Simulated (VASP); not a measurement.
# Ca4Zn7Sb8 (a cell with a defect) in VASP: a series of runs, part 2 of 2

VASP 6.6.1.

### 4 Single point, PBE

INCAR reads:

```
SYSTEM = Ca4Zn7Sb8
PREC = Accurate
ENCUT = 520
EDIFF = 1E-7
ISMEAR = 0
SIGMA = 0.1
LREAL = Auto
LASPH = .TRUE.
NELM = 100
ALGO = Fast
ISIF = 2
LWAVE = .FALSE.
LCHARG = .FALSE.
GGA = PE
NBANDS = 97
```

KPOINTS reads:

```
regular mesh
0
G
  2 2 2
  0 0 0
```

POSCAR reads:

```
Ca4Zn7Sb8
1.0
    8.9944926200      0.0000003600      0.0000000000
   -4.4972460000      7.7894592800      0.0000000000
    0.0000000000      0.0000000000      7.5585330000
Zn Ca Sb
7 4 8
Direct
    0.1745047236      0.3367435200      0.6457180249
    0.3416071724      0.1619736148      0.3648637904
    0.3416065720      0.6786103742      0.3648670979
    0.6642990007      0.3398523140      0.6253544173
    0.8278717704      0.1634232437      0.3599907548
    0.6643063379      0.8234424920      0.6253546819
    1.1125242938      0.8057436818      0.5844926522
    0.0009562879      0.0071953646     -0.0008329659
    0.0009563483      0.4927424179     -0.0008317752
    0.5116013513      0.0052922564      0.0066872765
    0.4896651521      0.4943213239     -0.0029680363
    0.1711862584      0.3350823009      0.2692883659
    0.3274963362      0.1505617836      0.7367296008
    0.1654086099      0.8321940853      0.2400666902
    0.3274976611      0.6759175050      0.7367297331
    0.6756352352      0.3486224986      0.2638713094
    0.8312864333      0.1651363278      0.7349059665
    0.6756339932      0.8259901651      0.2638689280
    0.8229625550      0.6609742113      0.7622872057
```

Potentials or basis: VASP PAW PBE potentials, release 64 (Zn, Ca_sv, Sb).

Started as:

```console
cat potpaw_PBE.64/Zn/POTCAR potpaw_PBE.64/Ca_sv/POTCAR potpaw_PBE.64/Sb/POTCAR > POTCAR
mpirun -np 1 vasp_std > vasp.out
```

OUTCAR:

```text
SYSTEM = Ca4Zn7Sb8
   PREC = Accurate
   ENCUT = 520
   EDIFF = 1E-7
   ISMEAR = 0
   LREAL = Auto
   LASPH = .TRUE.
   NELM = 100
   ISIF = 2
   GGA = PE

 ion  position               nearest neighbor table
   1  0.175  0.337  0.646-  13 2.73  15 2.73  17 2.76  12 2.85
   2  0.342  0.162  0.365-  16 2.72  14 2.74  12 2.77  13 2.81
   3  0.342  0.679  0.365-  18 2.72  14 2.74  12 2.77  15 2.81
   4  0.664  0.340  0.625-  19 2.71  16 2.73  13 2.76  17 2.79
   5  0.828  0.163  0.360-  18 2.73  16 2.73  12 2.76  17 2.83
   6  0.664  0.823  0.625-  19 2.71  18 2.73  15 2.76  17 2.79
   7  0.113  0.806  0.584-  19 2.63  14 2.64  15 2.95  13 2.95
   8  0.001  0.007  0.999-  14 3.21  13 3.23  18 3.23  19 3.24  17 3.24  12 3.27
   9  0.001  0.493  0.999-  14 3.21  15 3.23  16 3.23  19 3.24  17 3.24  12 3.27
  10  0.512  0.005  0.007-  14 3.22  17 3.23  13 3.28  15 3.28  16 3.31  18 3.31
  11  0.490  0.494  0.997-  19 3.14  12 3.22  18 3.28  16 3.28  13 3.32  15 3.32
  12  0.171  0.335  0.269-   5 2.76   3 2.77   2 2.77   1 2.85  11 3.22   8 3.27   9 3.27
  13  0.327  0.151  0.737-   1 2.73   4 2.76   2 2.81   7 2.95   8 3.23  10 3.28  11 3.32
  14  0.165  0.832  0.240-   7 2.64   2 2.74   3 2.74   9 3.21   8 3.21  10 3.22
  15  0.327  0.676  0.737-   1 2.73   6 2.76   3 2.81   7 2.95   9 3.23  10 3.28  11 3.32
  16  0.676  0.349  0.264-   2 2.72   5 2.73   4 2.73   9 3.23  11 3.28  10 3.31
  17  0.831  0.165  0.735-   1 2.76   6 2.79   4 2.79   5 2.83  10 3.23   9 3.24   8 3.24
  18  0.676  0.826  0.264-   3 2.72   5 2.73   6 2.73   8 3.23  11 3.28  10 3.31
  19  0.823  0.661  0.762-   7 2.63   4 2.71   6 2.71  11 3.14   8 3.24   9 3.24

  LATTYP: Found a hexagonal cell.
 ALAT       =     8.9944926200
 C/A-ratio  =     0.8403512371

  Lattice vectors:

 A1 = (   8.9944926200,   0.0000003600,   0.0000000000)
 A2 = (  -4.4972460000,   7.7894592800,   0.0000000000)
 A3 = (   0.0000000000,   0.0000000000,   7.5585330000)

Analysis of symmetry for initial positions (statically):
=====================================================================
 Subroutine PRICEL returns:
 Original cell was already a primitive cell.

 Routine SETGRP: Setting up the symmetry group for a
 hexagonal supercell.

[... 164 lines left out ...]
   LEPSILON=     F    determine dielectric tensor
   LRPA    =     F    only Hartree local field effects (RPA)
 non-spin polarized calculation
 RMM-DIIS sequential band-by-band and
 Gauss-broadening in eV      SIGMA  =   0.10
  energy-cutoff  :      520.00
  volume of cell :      529.57
 maximum number of plane-waves:     14332
 NGX is ok and might be reduce to    70
   NGX = 33   NGY = 33   NGZ = 29

 number of electron     164.0000031 magnetization

 Free energy of the ion-electron system (eV)
  ---------------------------------------------------
  ext. energy  EPLUGINS =         0.00000000
  ---------------------------------------------------
  free energy    TOTEN  =       -56.06561772 eV

  energy without entropy =      -56.01558057  energy(sigma->0) =      -56.04059915

 E-fermi :   3.5727     XC(G=0):  -9.1561

 val. band max:        3.5444903775   @ k =   0.0000   0.0000   0.5000
 cond. band min:       3.6084080101   @ k =   0.5000   0.5000   0.0000
 fundamental gap:      0.0639176325
 Fermi energy:         3.5726783129

 k-point     1 :       0.0000    0.0000    0.0000
  band No.  band energies     occupation
      1     -37.5564      2.00000
      2     -37.5189      2.00000
      3     -37.5181      2.00000
      4     -37.4467      2.00000
      5     -18.5918      2.00000
      6     -18.5747      2.00000
[... 765 lines left out ...]
     93       6.6875      0.00000
     94       6.8572      0.00000
 [bands above 94 left out]

------------------------ aborting loop because EDIFF is reached ----------------------------------------

  FORCE on cell =-STRESS in cart. coord.  units (eV):
  Direction    XX          YY          ZZ          XY          YZ          ZX
  --------------------------------------------------------------------------------------
  -------------------------------------------------------------------------------------
  Total       -3.4495865     -4.5612465     -3.3178721      0.9680474     -0.4968416     -0.8641832
  in kB      -10.4365299    -13.7997945    -10.0380352      2.9287729     -1.5031662     -2.6145377
  external PRESSURE =     -11.4247865 kB  Pullay stress =       0.0000000 kB

 VOLUME and BASIS-vectors are now :
 -----------------------------------------------------------------------------
  energy-cutoff  :      520.00
  volume of cell :      529.57
      direct lattice vectors                 reciprocal lattice vectors
     8.994492620  0.000000360  0.000000000     0.111179143  0.064189302  0.000000000
    -4.497246000  7.789459280  0.000000000    -0.000000005  0.128378613  0.000000000
     0.000000000  0.000000000  7.558533000     0.000000000  0.000000000  0.132300805

 POSITION                                       TOTAL-FORCE (eV/Angst)
 -----------------------------------------------------------------------------------
      0.05516      2.62305      4.88068        -0.029019     -0.016584     -0.002273
      2.34415      1.26169      2.75784        -0.024104     -0.008379     -0.035348
      0.02070      5.28601      2.75786        -0.019757     -0.016263     -0.035031
      4.44663      2.64727      4.72676         0.004356      0.001446     -0.023075
      6.71133      1.27298      2.72100        -0.001626     -0.000164     -0.011101
      2.27188      6.41417      4.72676         0.003957      0.002362     -0.023178
[... 11 lines left out ...]
      2.36230      6.43402      1.99446        -0.006109     -0.005511     -0.018188
      4.42957      5.14863      5.76177         0.007522      0.004211     -0.062292
 -----------------------------------------------------------------------------------
    total drift:                                0.005652      0.002061     -0.007020

  FREE ENERGIE OF THE ION-ELECTRON SYSTEM (eV)
  ---------------------------------------------------
  free  energy   TOTEN  =       -56.0656177178 eV

  energy  without entropy=      -56.0155805726  energy(sigma->0) =      -56.04059915
```

OSZICAR:

```text
N       E                     dE             d eps       ncg     rms          rms(c)
DAV:   1     0.140237671431E+04    0.14024E+04   -0.69908E+04  1552   0.172E+03
DAV:   2     0.957310977498E+02   -0.13066E+04   -0.12774E+04  1560   0.443E+02
DAV:   3    -0.489247991720E+02   -0.14466E+03   -0.14037E+03  1893   0.144E+02
[... 25 lines left out ...]
RMM:  29    -0.560656174515E+02   -0.12014E-06   -0.15144E-06  1904   0.439E-03    0.138E-03
RMM:  30    -0.560656175382E+02   -0.86711E-07   -0.13752E-06  1960   0.431E-03    0.136E-03
RMM:  31    -0.560656176237E+02   -0.85482E-07   -0.13228E-06  1984   0.424E-03    0.141E-03
RMM:  32    -0.560656176804E+02   -0.56702E-07   -0.10941E-06  1930   0.405E-03    0.140E-03
RMM:  33    -0.560656177178E+02   -0.37380E-07   -0.91640E-07  1844   0.395E-03
   1 F= -.56065618E+02 E0= -.56040599E+02  d E =-.500371E-01
```

stdout:

```text
[... 18 lines left out ...]
```

It took 35 min on 1 thread of Intel Xeon Platinum 8488C (Sapphire Rapids), shared host; peak memory 0.75 GiB.

Results:

* Free energy: -56.0656 eV
* Pressure: -1.1 GPa
* Largest force: 0.385 eV/Å
* Band gap on the k mesh: none (metal or under the smearing width)

Forces in eV/Å, atoms in the order of the input:
```
Zn  -0.029 -0.017 -0.002
Zn  -0.024 -0.008 -0.035
Zn  -0.020 -0.016 -0.035
Zn   0.004  0.001 -0.023
Zn  -0.002  0.000 -0.011
Zn   0.004  0.002 -0.023
Zn   0.264  0.153  0.236
Ca  -0.003 -0.027 -0.019
Ca  -0.025  0.011 -0.019
Ca  -0.049 -0.028  0.003
Ca   0.008  0.005 -0.021
Sb  -0.022 -0.013 -0.027
Sb  -0.013 -0.001  0.004
Sb  -0.062 -0.034  0.059
Sb  -0.008 -0.013  0.001
Sb  -0.007 -0.002 -0.015
Sb  -0.017 -0.010  0.009
Sb  -0.006 -0.006 -0.018
Sb   0.008  0.004 -0.062
```

Stress tensor (GPa, compression positive):
```
-1.04  0.29 -0.26
 0.29 -1.38 -0.15
-0.26 -0.15 -1.00
```

Levels at points of the mesh, in eV from the Fermi level:
| k point | band 80 | band 81 | band 82 | band 83 | band 84 | band 85 |
| --- | --- | --- | --- | --- | --- | --- |
| (0.00, 0.00, 0.00) | -0.31 | 0.54 | 0.62 | 0.70 | 0.73 | 0.97 |
| (0.50, 0.00, 0.00) | -0.29 | -0.15 | -0.09 | 0.06 | 1.49 | 1.72 |
| (0.00, 0.50, 0.00) | -0.31 | -0.20 | -0.17 | 0.04 | 1.45 | 1.72 |
| (0.50, 0.50, 0.00) | -0.31 | -0.20 | -0.17 | 0.04 | 1.45 | 1.72 |
| (0.00, 0.00, 0.50) | -0.09 | -0.03 | 0.06 | 0.14 | 0.77 | 1.47 |
| (0.50, 0.00, 0.50) | -0.73 | -0.54 | -0.25 | -0.04 | 1.51 | 1.56 |
| (0.00, 0.50, 0.50) | -0.70 | -0.45 | -0.26 | -0.09 | 1.53 | 1.58 |
| (0.50, 0.50, 0.50) | -0.70 | -0.45 | -0.26 | -0.09 | 1.53 | 1.58 |

Caveat: the k mesh is coarse (spacing up to 0.42 Å⁻¹), so the values aren't converged. Spin-orbit coupling is left out, which matters for the levels of Sb.

### 5 Single point, PBE

INCAR reads:

```
ALGO     = Fast           # electronic algorithm
EDIFF    = 1E-7           # SCF threshold, eV
ENCUT    = 520            # plane-wave cutoff, eV
GGA      = PE             # functional
ISIF     = 2              # what is computed and relaxed
ISMEAR   = 0              # smearing method
LASPH    = T              # aspherical terms in the spheres
LCHARG   = F              # write CHGCAR
LREAL    = Auto         
LWAVE    = F              # write WAVECAR
NBANDS   = 97             # bands
NELM     = 100            # most SCF steps
PREC     = Accurate       # precision mode
SIGMA    = 0.1            # smearing width, eV
```

KPOINTS reads:

```
k-points
0
Gamma
  2 2 2
```

POSCAR reads:

```
Ca4Zn7Sb8
1.0
    8.9944926200      0.0000003600      0.0000000000
   -4.4972460000      7.7894592800      0.0000000000
    0.0000000000      0.0000000000      7.5585330000
Zn Ca Sb
7 4 8
Direct
    0.1745711403      0.3367549457      0.6356443770
    0.3277403551      0.1543705203      0.3769810888
    0.3277475783      0.6722974848      0.3769620375
    0.6632994601      0.3367845786      0.6355312598
    0.8337400481      0.1663446272      0.3602730847
    0.6633342796      0.8255757595      0.6355882815
    0.8456279775      0.6722966906      0.3770156193
   -0.0005787338      0.0006723188      0.0017895007
   -0.0005906995      0.4977399407      0.0018048476
    0.5023456750      0.0006224847      0.0017449153
    0.5003308781      0.4996469819     -0.0083665706
    0.1714556438      0.3351934768      0.2587049630
    0.3280662733      0.1549970079      0.7365659447
    0.1670326316      0.8329861813      0.2467388844
    0.3280609860      0.6720144100      0.7365377647
    0.6648447072      0.3351957648      0.2586687126
    0.8337447625      0.1663967489      0.7354943082
    0.6648458298      0.8285966366      0.2586867055
    0.8450416093      0.6720285077      0.7365849961
```

Started as:

```console
cat potpaw_PBE.64/Zn/POTCAR potpaw_PBE.64/Ca_sv/POTCAR potpaw_PBE.64/Sb/POTCAR > POTCAR
mpirun -np 1 vasp_std > vasp.out
```

It took 19 min on 1 thread of Intel Xeon 6975P-C (Granite Rapids), shared host; peak memory 0.74 GiB.

Results (log left out):

- Free energy: -56.1781 eV
- Pressure: -1.2 GPa
- Largest force: 0.020 eV/Å
- Band gap on the k mesh: none (metal or under the smearing width)

Forces in eV/Å, atoms in the order of the input:
```
Zn   0.000  0.001  0.003
Zn   0.000  0.000 -0.001
Zn   0.001  0.000 -0.002
Zn   0.000  0.000  0.003
Zn   0.000  0.000  0.002
Zn  -0.001 -0.001  0.003
Zn   0.000  0.000 -0.002
Ca   0.005 -0.003 -0.008
Ca   0.000  0.005 -0.008
Ca  -0.005 -0.002 -0.007
Ca   0.001  0.000 -0.006
Sb  -0.001  0.003 -0.001
Sb   0.001 -0.019  0.006
Sb  -0.001  0.001  0.002
Sb  -0.012  0.008  0.007
Sb  -0.001  0.000  0.000
Sb  -0.001  0.000  0.006
Sb  -0.003 -0.002 -0.001
Sb   0.017  0.008  0.005
```

Stress tensor (GPa, compression positive):
```
-1.26  0.00  0.00
 0.00 -1.26  0.00
 0.00  0.00 -1.06
```

Levels at points of the mesh, in eV from the Fermi level:
```csv
k point,band 79,band 80,band 81,band 82,band 83,band 84,band 85,band 86
"(0.00, 0.00, 0.00)",-0.39,-0.39,0.56,0.67,0.71,0.71,0.95,0.95
"(0.50, 0.00, 0.00)",-0.85,-0.28,-0.18,-0.11,0.03,1.44,1.72,2.44
"(0.00, 0.50, 0.00)",-0.85,-0.28,-0.18,-0.11,0.03,1.44,1.72,2.44
"(0.50, 0.50, 0.00)",-0.85,-0.28,-0.18,-0.11,0.03,1.44,1.72,2.44
"(0.00, 0.00, 0.50)",-0.36,-0.09,-0.09,0.11,0.11,0.74,1.52,1.52
"(0.50, 0.00, 0.50)",-0.87,-0.75,-0.45,-0.29,-0.05,1.53,1.60,1.67
"(0.00, 0.50, 0.50)",-0.87,-0.75,-0.45,-0.29,-0.05,1.53,1.60,1.67
"(0.50, 0.50, 0.50)",-0.87,-0.75,-0.45,-0.29,-0.05,1.53,1.60,1.67
```

Caveat: the k mesh is coarse (spacing up to 0.42 Å⁻¹), so the values aren't converged.

### 6 Single point, PBE

INCAR reads:

```
SYSTEM = Ca4Zn7Sb8
PREC = Accurate ; ENCUT = 520
EDIFF = 1E-6 ; ISMEAR = 0
SIGMA = 0.1 ; LREAL = Auto
LASPH = .TRUE. ; NELM = 100
ALGO = Fast ; ISIF = 2
LWAVE = .FALSE. ; LCHARG = .FALSE.
GGA = PE ; NBANDS = 97
```

KPOINTS reads:

```
Automatic mesh
0
G
  2 2 2
  0 0 0
```

POSCAR reads:

```
Ca4Zn7Sb8
1.0
    8.9944926200      0.0000003600      0.0000000000
   -4.4972460000      7.7894592800      0.0000000000
    0.0000000000      0.0000000000      7.5585330000
Zn Ca Sb
7 4 8
Direct
    0.1734259219      0.3361986812      0.6392886027
    0.3370153914      0.1597741042      0.3739543110
    0.3370156051      0.6762072551      0.3739537818
    0.6597202415      0.3376554993      0.6344262835
    0.8267897650      0.1628762224      0.3535627879
    0.6597236901      0.8210448932      0.6344317078
    0.8887914782      0.6938758501      0.4148463730
    0.0003614452      0.0068944452      0.0001319039
    0.0003642162      0.4924404714      0.0001328300
    0.5116484975      0.0053089456      0.0022943606
    0.4896982792      0.4943328780     -0.0073535433
    0.1700189844      0.3344930431      0.2644126843
    0.3256856136      0.1510148318      0.7354403295
    0.1783408091      0.8386546102      0.2370269469
    0.3256871825      0.6736431496      0.7354396680
    0.6738174715      0.3490683576      0.2625792598
    0.8301252754      0.1645504078      0.7300346509
    0.6738168989      0.8237141407      0.2625792598
    0.8358832532      0.6674281888      0.7592671753
```

Potentials or basis: VASP PAW PBE potentials, release 64 (Zn, Ca_sv, Sb).

Started as:

```console
cat potpaw_PBE.64/Zn/POTCAR potpaw_PBE.64/Ca_sv/POTCAR potpaw_PBE.64/Sb/POTCAR > POTCAR
mpirun -np 1 vasp_std > vasp.out
```

It took 14 min on 1 thread of Intel Xeon 6975P-C (Granite Rapids), shared host; peak memory 0.75 GiB.

Results (log left out):

```
Free energy            : -56.0655 eV
Pressure               : -1.1 GPa
Largest force          : 0.385 eV/Å
Band gap on the k mesh : none (metal or under the smearing width)
```

Forces on the atoms (eV/Å):
```
Zn   0.001  0.001  0.012
Zn  -0.005 -0.003  0.025
Zn  -0.004 -0.004  0.025
Zn   0.023  0.009  0.037
Zn   0.029  0.018  0.003
Zn   0.019  0.017  0.037
Zn  -0.264 -0.152 -0.236
Ca   0.025 -0.011  0.020
Ca   0.003  0.028  0.020
Ca  -0.009 -0.005  0.022
Ca   0.050  0.029 -0.004
Sb   0.016  0.009 -0.011
Sb   0.008  0.001  0.017
Sb  -0.009 -0.006  0.061
Sb   0.008  0.003  0.016
Sb   0.014  0.003 -0.005
Sb   0.025  0.014  0.025
Sb   0.009  0.014 -0.006
Sb   0.061  0.034 -0.058
```

Stress tensor (GPa, compression positive):
```
-1.04  0.29 -0.26
 0.29 -1.38 -0.15
-0.26 -0.15 -1.00
```

Levels at points of the mesh, in eV from the Fermi level:
```tsv
k point	band 80	band 81	band 82	band 83	band 84	band 85
(0.00, 0.00, 0.00)	-0.31	0.54	0.62	0.70	0.73	0.97
(0.50, 0.00, 0.00)	-0.29	-0.15	-0.09	0.06	1.49	1.72
(0.00, 0.50, 0.00)	-0.31	-0.20	-0.17	0.04	1.45	1.72
(0.50, 0.50, 0.00)	-0.31	-0.20	-0.17	0.04	1.45	1.72
(0.00, 0.00, 0.50)	-0.09	-0.03	0.06	0.14	0.77	1.47
(0.50, 0.00, 0.50)	-0.73	-0.54	-0.25	-0.04	1.51	1.56
(0.00, 0.50, 0.50)	-0.70	-0.45	-0.26	-0.09	1.53	1.58
(0.50, 0.50, 0.50)	-0.70	-0.45	-0.26	-0.09	1.53	1.58
```

Caveat: the k mesh is coarse (spacing up to 0.42 Å⁻¹), so the values aren't converged.
